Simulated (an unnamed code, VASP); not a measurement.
# HgF2 in two plane-wave programs, part 2 of 3

Aim: how closely do two programs agree when they are given the same cell, functional and k mesh?  The structure shown is the end of the VASP relaxation below.

VASP 6.6.1 and the unnamed code.

So far: Starting point; VASP: relaxation, PBEsol.

### Step 3. The unnamed code: single point, PBEsol

Level of this step: the unnamed code beside VASP: Kohn-Sham DFT, plane waves, PBEsol (unnamed code).

The unnamed code runs on its default PAW (the set named soft_2) files.

The same cell, functional, mesh and smearing now go to the unnamed code, which takes its cutoff from its data sets.

File input.yaml:

```yaml
crystal:
  lattice:
    - [3.91737157, 0.0, 0.0]
    - [-1.95868578, 3.39254329, 0.0]
    - [0.0, 0.0, 26.19482172]
  atoms:
    - { symbol: F, position: [0.0, 0.0, 0.28631613] }
    - { symbol: F, position: [0.33333333, 0.66666667, 0.34736866] }
    - { symbol: F, position: [0.66666667, 0.33333333, 0.4084212] }
    - { symbol: F, position: [0.0, 0.0, 0.46947373] }
    - { symbol: F, position: [0.33333333, 0.66666667, 0.53180458] }
    - { symbol: F, position: [0.66666667, 0.33333333, 0.59315264] }
    - { symbol: F, position: [0.0, 0.0, 0.65602844] }
    - { symbol: F, position: [0.33333333, 0.66666667, 0.71620773] }
    - { symbol: Hg, position: [0.66666667, 0.33333333, 0.3168424] }
    - { symbol: Hg, position: [0.33333333, 0.66666667, 0.43894747] }
    - { symbol: Hg, position: [0.0, 0.0, 0.56254155] }
    - { symbol: Hg, position: [0.66666667, 0.33333333, 0.68639369] }
hamiltonian:
  xc: pbesol
  pseudopotentials: { kind: paw }
kpoints:
  mp_grid: { grid: [6, 6, 1] }
scf:
  occupations: { method: gaussian, width: 0.05 }
  n_extra_bands: 7
efield:
  axis: 3
  dipole_correction: true
  ramp_width: 0.04
output:
  forces: true
  eigenvalues: true
```

Launch:

```console
$ dft run input.yaml --threads 4 --pin off --max-ram 9216MiB --backend cpu --events-out ev --progress --plain --runs-dir out
```

Numbers of over 12 decimals in the logs are rounded to 6 here.

Output:

```text
scf.n_extra_bands = 7 over 68 filled bands (N_el = 136.0): the run solves 75 bands
Engine: dft, aarch64-unknown-linux-gnu
Pseudopotentials: kind: paw
Pseudopotential: F, paw, valence charge 7, recommended cutoff 420 eV (normal), F.paw
Pseudopotential: Hg, paw, valence charge 20, recommended cutoff 420 eV (normal), Hg.paw
Functional definition: PBEsol
  exchange = pbesol_x
  correlation = pbesol_c
Crystal: 12 atoms, lattice volume = 348.125 Å³
Basis set: ecut = 420 eV, 6867 PW (Γ), exchange–correlation on 54×54×360 points (8 copies of the dense FFT grid, shifted against one another)
Bands: 75, of which v1, the nominal top of the filled ones, is band 68 counted from 1 (67 counted from 0)
Symmetry: 6 space group operations
Space group: P3m1 (ITA 156), of the structure as read, at distance tolerance 7.0e-5 Å
k-points: 7 of 36 (time reversal used)
Non-local potential: F, projectors of the file, l = 0: 2, l = 1: 2, l = 2: 1
Non-local potential: Hg, projectors of the file, l = 0: 3, l = 1: 2, l = 2: 2, l = 3: 1
PAW form: soft (Blöchl's): semilocal exchange-correlation on the pseudo side does not see the compensation charge
PAW frozen core: F, regenerated for the run's functional, and the local potential with it (the file was generated under x = pbe(κ = 0.804, μ = 0.219515), c = pbe(β = 0.066725))
PAW frozen core: Hg, regenerated for the run's functional, and the local potential with it (the file was generated under x = pbe(κ = 0.804, μ = 0.219515), c = pbe(β = 0.066725))
PAW one-centre angular grid: F, 110 points (default); XC on 64 Gauss nodes
PAW one-centre angular grid: Hg, 590 points (default); XC on 64 Gauss nodes
Initial density: superposition of atomic densities (neutral atoms: chi_scale 0, normalization atom), corrected by the library's trained network
Initial wavefunctions: pseudopotential atomic-orbital guess
Functional: x = pbesol(κ = 0.804, μ = 0.123457), c = pbesol(β = 0.046)
SCF iter   1: F=—  HF=-61069.668392 eV  |F-HF|=—  |Δ(HF+E_count)|=         —  Δρ=1.12e-2  dr2=2.88e-1  ethr=1.77e-3  p=0.005 e·Å  D=2.66e-3 V/Å  ΔV_dip=-0.07 eV  dr2_dipole=5.95e-7  V_vac-E_F(+/−)=7.23/7.30 eV  ⟨swp⟩=6.7  Hψ=2116  notcnv=0
efield: sawtooth ramp at fractional position 0.9813 (placed from the atoms, in the widest stretch of the axis that holds none; the zero of the levels goes with the place), width 0.0400; the density the first Hamiltonian is built on has a dipole p = 0.005 e·Å; the dipole correction subtracts the counter field D = 2.66e-3 V/Å, which shifts the + side's vacuum level by -0.07 eV against the − side's; the planar-averaged density in the ramp window peaks in size at 5.6e-6 e/Å³
preconditioner: auto → Resta (q_TF=auto, 2.333 Å⁻¹)  ε∞=4.3  [insulator: Δε(μ)=0.938 eV  Ē_g=11.239 eV  σ=0.050 eV  W_gap=1.00  n_scr=84 (ndim 8)  ℏωp=20.3 eV  f_vac=0.525  D(μ)=0.00/eV (n_scr^D=0)  ε∞_Penn≈4.3  vacuum switching on, ρ_ref=9.2e-3 e/Å³]
SCF iter   2: F=—  HF=-61069.596541 eV  |F-HF|=—  |Δ(HF+E_count)|=   7.19e-2  Δρ=2.70e-3  dr2=1.25e-2  ethr=2.12e-4  p=0.005 e·Å  D=2.82e-3 V/Å  ΔV_dip=-0.07 eV  dr2_dipole=6.45e-7  V_vac-E_F(+/−)=7.37/7.44 eV  ⟨swp⟩=2.0  Hψ=1029  notcnv=0  defer=21
SCF iter   3: F=—  HF=-61069.594335 eV  |F-HF|=—  |Δ(HF+E_count)|=   2.21e-3  Δρ=7.97e-4  dr2=1.95e-3  ethr=9.16e-6  p=0.005 e·Å  D=2.86e-3 V/Å  ΔV_dip=-0.07 eV  dr2_dipole=6.70e-7  V_vac-E_F(+/−)=7.36/7.44 eV  ⟨swp⟩=2.0  Hψ=890  notcnv=0  defer=21
SCF iter   4: F=—  HF=-61069.594701 eV  |F-HF|=—  |Δ(HF+E_count)|=   3.66e-4  Δρ=3.67e-4  dr2=3.14e-4  ethr=1.44e-6  p=0.005 e·Å  D=2.79e-3 V/Å  ΔV_dip=-0.07 eV  dr2_dipole=5.71e-9  V_vac-E_F(+/−)=7.38/7.45 eV  ⟨swp⟩=2.0  Hψ=813  notcnv=0  defer=21
SCF iter   5: F=—  HF=-61069.594715 eV  |F-HF|=—  |Δ(HF+E_count)|=   1.36e-5  Δρ=1.65e-4  dr2=7.33e-5  ethr=2.31e-7  p=0.005 e·Å  D=2.81e-3 V/Å  ΔV_dip=-0.07 eV  dr2_dipole=3.68e-8  V_vac-E_F(+/−)=7.38/7.46 eV  ⟨swp⟩=2.0  Hψ=844  notcnv=0  defer=21
SCF iter   6: F=—  HF=-61069.594846 eV  |F-HF|=—  |Δ(HF+E_count)|=   1.31e-4  Δρ=4.66e-5  dr2=7.54e-6  ethr=5.39e-8  p=0.005 e·Å  D=2.79e-3 V/Å  ΔV_dip=-0.07 eV  dr2_dipole=1.05e-9  V_vac-E_F(+/−)=7.38/7.45 eV  ⟨swp⟩=2.0  Hψ=854  notcnv=0  defer=21
SCF iter   7: F=—  HF=-61069.594855 eV  |F-HF|=—  |Δ(HF+E_count)|=   8.59e-6  Δρ=4.26e-5  dr2=4.57e-6  ethr=5.55e-9  p=0.005 e·Å  D=2.79e-3 V/Å  ΔV_dip=-0.07 eV  dr2_dipole=4.28e-9  V_vac-E_F(+/−)=7.38/7.45 eV  ⟨swp⟩=2.0  Hψ=868  notcnv=0  defer=21
SCF iter   8: F=—  HF=-61069.594855 eV  |F-HF|=—  |Δ(HF+E_count)|=   4.90e-8  Δρ=1.16e-5  dr2=3.55e-7  ethr=3.36e-9  p=0.005 e·Å  D=2.79e-3 V/Å  ΔV_dip=-0.07 eV  dr2_dipole=7.54e-10  V_vac-E_F(+/−)=7.38/7.45 eV  ⟨swp⟩=2.0  Hψ=866  notcnv=0  defer=21
SCF iter   9: F=-61069.594855 eV  HF=-61069.594855 eV  |F-HF|=2.24e-8  |Δ(HF+E_count)|=   2.94e-7  Δρ=4.90e-6  dr2=5.87e-8  ethr=7.35e-11  p=0.005 e·Å  D=2.79e-3 V/Å  ΔV_dip=-0.07 eV  dr2_dipole=1.36e-10  V_vac-E_F(+/−)=7.38/7.45 eV  ⟨swp⟩=12.1  Hψ=2636  notcnv=0
SCF 1 converged in 9 iterations: F = -61069.594855 eV  dr2 = 5.87e-8
  greatest PAW one-centre occupation: 1.000 electrons in one spin orbital (limit 2), on the Hg atom at site 11 (counted from 0), in its partial waves of l = 0
SCF converged after 9 iterations
Free energy (F): -61069.594855 eV
Harris-Foulkes:  -61069.594855 eV  (|F-HF|=2.24e-8)
Internal energy: -61069.594855 eV  (E = F + TS)
E sigma→0 (E₀):  -61069.594855 eV
Fermi energy:    -0.196513 eV
Dipole field:    D = 0.002781 V/Å  (p = 0.005350 e·Å, saw-weighted, corrected)
Work function:   Φ+ = 7.3791 eV   Φ− = 7.4520 eV
Levels:          The Fermi level and band energies are counted from a zero that moves with the ramp; work functions are not
--- Per-component energies (eV) ---
  E_band       = -2985.037629
  E_kinetic    = 4039.900554
  E_local      = -161713.795424  (includes V_loc(G=0)·N_el)
  E_nonlocal   = 915.155266
  E_hartree    = 78951.300608
  E_xc         = -1488.390261
  E_vxc        = -1836.414756  (∫ρ·V_xc dr)
  E_paw        = -40750.788606  (= ΣΔE_a)
  E_vpaw       = -2292.498411  (= ΣTr[D̂ρ^β])
  E_aug_tail   = 0.019456  (compensation charges beyond the density's cutoff)
  E_efield     = 0.000007  (sawtooth field / dipole correction)
  E_vefield    = 0.001159  (∫n·V_field dr)
  E_ewald      = 58975.349398
  E_core_change = 1.654146  (= ΣΔE_core)
  E_smearing   = -0.000000  (= −TS)
  E_closure    = 0.000000  (closes the sum)
  Σ components = -61069.594855   (vs F -61069.594855, Δ=0.00e0)
--- Forces (eV/Å), atoms counted from 1 ---
  atom   1  F      0.00000000     0.00000000     0.09284697
  atom   2  F     -0.00000000    -0.00000000    -0.08992575
  atom   3  F      0.00000000     0.00000000     0.07343044
  atom   4  F     -0.00000000    -0.00000000     0.04570044
  atom   5  F      0.00000000     0.00000000    -0.00866410
  atom   6  F     -0.00000000    -0.00000000    -0.01783172
  atom   7  F      0.00000000     0.00000000    -0.01061862
  atom   8  F     -0.00000000    -0.00000000    -0.04147767
  atom   9  Hg     0.00000000     0.00000000    -0.10694433
  atom  10  Hg    -0.00000000     0.00000000     0.10542779
  atom  11  Hg     0.00000000    -0.00000000    -0.01561471
  atom  12  Hg    -0.00000000    -0.00000000    -0.02636408
  max |Σ_I F_I| component: 3.53e-5 eV/Å
--- Band table (eV; the first three rows and the last of 7) ---
  k-point 0: bands = [... 64 lower, -0.7491, -0.7491, -0.7199, -0.7199, 0.3252, 0.9777, 2.0153, 3.1380, ... 3 higher]
  k-point 1: bands = [... 64 lower, -0.8972, -0.8539, -0.8065, -0.7776, 1.2059, 1.6409, 2.4526, 3.4096, ... 3 higher]
  k-point 2: bands = [... 64 lower, -0.9366, -0.9011, -0.8461, -0.8213, 2.7363, 2.9283, 3.3993, 3.9980, ... 3 higher]
  k-point 6: bands = [... 64 lower, -1.2827, -1.1973, -0.9607, -0.9186, 3.8887, 3.9063, 4.2057, 4.2780, ... 3 higher]
```

The job ended after 6.5 s (4 threads of Arm Neoverse V1, shared host; peak memory 0.84 GiB).

### Step 4. Comparison

Known differences besides the PAW data sets themselves: the data sets hold 136 valence electrons in the unnamed code (default PAW (the set named soft_2) files) and 104 in VASP; the cutoff is 420 eV in the unnamed code and 400 eV in VASP (PREC = Normal); the unnamed code makes its cores anew for this functional, VASP keeps those of its PBE data sets; VASP leaves aspherical gradient terms in its spheres out (LASPH is not set), the unnamed code keeps them. Total energies have different zeros and are not compared.

Both answers:

```tsv
quantity	unnamed code	VASP	difference
gap on the k mesh (eV)	1.045	1.019	+0.026
```

Forces on 10 of the 12 atoms, picked by the larger force of the two programs (eV/Å; atoms numbered as in POSCAR):

```tsv
atom	unnamed code x, y, z	VASP x, y, z
F1	0.000, 0.000, 0.093	0.000, 0.000, 0.041
F2	0.000, 0.000, -0.090	0.000, 0.000, -0.143
F3	0.000, 0.000, 0.073	0.000, 0.000, 0.079
F4	0.000, 0.000, 0.046	0.000, 0.000, 0.061
F5	0.000, 0.000, -0.009	0.000, 0.000, -0.026
F7	0.000, 0.000, -0.011	0.000, 0.000, -0.022
F8	0.000, 0.000, -0.041	0.000, 0.000, 0.017
Hg9	0.000, 0.000, -0.107	0.000, 0.000, -0.142
Hg10	0.000, 0.000, 0.105	0.000, 0.000, 0.113
Hg12	0.000, 0.000, -0.026	0.000, 0.000, 0.020
```

The forces differ by 20 meV/Å r.m.s., which is 45.2 % of the r.m.s. force of 0.04 eV/Å (both taken over all components, held atoms included).

### Step 5. Looking for the cause

The difference is large enough to ask for its cause, so further runs change the set-up of one program at a time, as the table lists.

```tsv
run	r.m.s. force difference (meV/Å)
as above	20
cores kept as stored, as VASP does, whose cores stay as stored	19
The unnamed code's larger PAW set (cutoff 1300 eV)	20
norm-conserving potentials (cutoff 1143 eV)	23
```

Wall times of the further runs, in the table's order: the unnamed code 6.4 s, the unnamed code 36 s and the unnamed code 34 s, on 4 threads of Arm Neoverse V1, shared host.

### Step 6. VASP: band structure, PBEsol

Levels along a path test the potential and the projectors away from the mesh points.

File INCAR:

```
SYSTEM = HgF2
PREC = Normal
ENCUT = 400
EDIFF = 1E-06
NELM = 120
ISMEAR = 0
SIGMA = 0.05
LREAL = .FALSE.
ALGO = Fast
GGA = PS
NBANDS = 80
LORBIT = 11
LWAVE = .TRUE.
LCHARG = .TRUE.
IDIPOL = 3
LDIPOL = .TRUE.
DIPOL = 0.5 0.5 0.501
LVHAR = .TRUE.
LVACPOTAV = .TRUE.
LELF = .TRUE.
NEDOS = 1500
```

File POSCAR:

```
HgF2
1.0
    3.9173715678      0.0000000000      0.0000000000
   -1.9586857839      3.3925432938      0.0000000000
    0.0000000000      0.0000000000     26.1948217196
F Hg
8 4
Direct
    0.0000000000      0.0000000000      0.2863161300
    0.3333333300      0.6666666700      0.3473686600
    0.6666666700      0.3333333300      0.4084212000
    0.0000000000      0.0000000000      0.4694737300
    0.3333333300      0.6666666700      0.5318045770
    0.6666666700      0.3333333300      0.5931526423
    0.0000000000      0.0000000000      0.6560284379
    0.3333333300      0.6666666700      0.7162077306
    0.6666666700      0.3333333300      0.3168424000
    0.3333333300      0.6666666700      0.4389474700
    0.0000000000      0.0000000000      0.5625415500
    0.6666666700      0.3333333300      0.6863936895
```

File KPOINTS:

```
Automatic mesh
0
Gamma
6 6 1
0 0 0
```

File KPOINTS_OPT:

```
Line mode
14
Line-mode
Reciprocal
  0.00000000   0.00000000   0.00000000 GAMMA
  0.50000000   0.00000000   0.00000000 M

  0.50000000   0.00000000   0.00000000 M
  0.33333333   0.33333333   0.00000000 K

  0.33333333   0.33333333   0.00000000 K
  0.00000000   0.00000000   0.00000000 GAMMA
```

The projector-augmented-wave data sets are F and Hg (PBE family, release 64).

Launch:

```console
$ mpirun -np 2 vasp_std
```

Output:

```text
[banner, memory and clock lines left out]
running    2 mpi-ranks, on    1 nodes
[...]
[... a notice as in an earlier step ...]

 LDA part: xc-table for (Slater+PW92), standard interpolation
 POSCAR, INCAR and KPOINTS ok, starting setup
[...]
entering main loop
       N       E                     dE             d eps       ncg     rms          rms(c)
DAV:   1     0.810848593260E+03    0.81085E+03   -0.44810E+04  1144   0.950E+02
DAV:   2     0.190545246188E+02   -0.79179E+03   -0.75767E+03  1312   0.297E+02
DAV:   3    -0.398359014946E+02   -0.58890E+02   -0.58329E+02  1264   0.837E+01
DAV:   4    -0.404088651009E+02   -0.57296E+00   -0.57270E+00  1224   0.889E+00
[...]
RMM:  16    -0.342946543694E+02   -0.50845E-05   -0.15200E-06  1082   0.376E-03    0.422E-03
RMM:  17    -0.342946559270E+02   -0.15576E-05   -0.41176E-07  1049   0.197E-03    0.412E-03
RMM:  18    -0.342946559320E+02   -0.49804E-08   -0.36206E-07  1056   0.174E-03
|                                                                             |
[...]
|                                                                             |

   1 F= -.34294656E+02 E0= -.34294656E+02  d E =-.177524E-10
 Start KPOINTS_OPT (optional k-point list driver)
k-point batch [1-7\42]
       N       E                     dE             ncg
DAV:   1    -0.122419244141E+04   -0.35490E+04     1120
DAV:   2    -0.679808354476E+04   -0.55739E+04     1368
DAV:   3    -0.721131071141E+04   -0.41323E+03     1248
DAV:   4    -0.721516774465E+04   -0.38570E+01     1240
DAV:   5    -0.721519479289E+04   -0.27048E-01     1248
DAV:   6    -0.721519504407E+04   -0.25118E-03     1248
DAV:   7    -0.721519504686E+04   -0.27835E-05     1088
DAV:   8    -0.721519504691E+04   -0.49021E-07      760
[...]
k-point batch [36-42\42]
       N       E                     dE             ncg
DAV:   1    -0.122773665969E+04   -0.41480E+04     1136
DAV:   2    -0.679720495382E+04   -0.55695E+04     1352
DAV:   3    -0.721542624720E+04   -0.41822E+03     1248
DAV:   4    -0.721942689570E+04   -0.40006E+01     1248
DAV:   5    -0.721945429312E+04   -0.27397E-01     1224
DAV:   6    -0.721945454369E+04   -0.25056E-03     1264
DAV:   7    -0.721945454642E+04   -0.27388E-05     1056
DAV:   8    -0.721945454647E+04   -0.49063E-07      776
 writing wavefunctions
```

OUTCAR, selected parts (step 6):

```text
  Total      -12.7546914    -12.7546914     -9.2148038      0.0000000      0.0000000     -0.0000000
  in kB      -58.7009226    -58.7009226    -42.4092959      0.0000000      0.0000000     -0.0000000
  external PRESSURE =     -53.2703803 kB  Pullay stress =       0.0000000 kB

 POSITION                                       TOTAL-FORCE (eV/Angst)
 -----------------------------------------------------------------------------------
      0.00000      0.00000      7.50000        -0.000000      0.000000      0.042825
     -0.00000      2.26170      9.09926         0.000000      0.000000     -0.141222
      1.95869      1.13085     10.69852        -0.000000     -0.000000      0.081030
      0.00000      0.00000     12.29778        -0.000000     -0.000000      0.063154
     -0.00000      2.26170     13.93053        -0.000000      0.000000     -0.025449
      1.95869      1.13085     15.53753         0.000000      0.000000      0.008614
      0.00000      0.00000     17.18455        -0.000000     -0.000000     -0.020031
     -0.00000      2.26170     18.76093         0.000000     -0.000000      0.016042
      1.95869      1.13085      8.29963        -0.000000     -0.000000     -0.140534
     -0.00000      2.26170     11.49815        -0.000000     -0.000000      0.115783
      0.00000      0.00000     14.73568        -0.000000     -0.000000     -0.009108
      1.95869      1.13085     17.97996         0.000000     -0.000000      0.008895
 -----------------------------------------------------------------------------------
    total drift:                                0.000056     -0.000039     -0.066145

  FREE ENERGIE OF THE ION-ELECTRON SYSTEM (eV)
  ---------------------------------------------------
  free  energy   TOTEN  =       -34.2946559320 eV

  energy  without entropy=      -34.2946559320  energy(sigma->0) =      -34.29465593

[... 1 part as in an earlier step ...]

[... 2 further parts left out ...]
[key lines of the parts left out:]
E-fermi :  -4.3783
```

(Continued in part 3 of 3.)

[Lines on the potential files, build, host, timing and source positions are cut from VASP's logs without a mark.]

[Logs are printed without paths, hosts, clocks, repeated set-up lines and the standing remarks that a program may print on its own settings, such as how far it seeks lower states.]

[Hosts, paths, dates, database ids (printed as entryN), source tags and the programs' standing remarks are cut or masked in the printed files.]
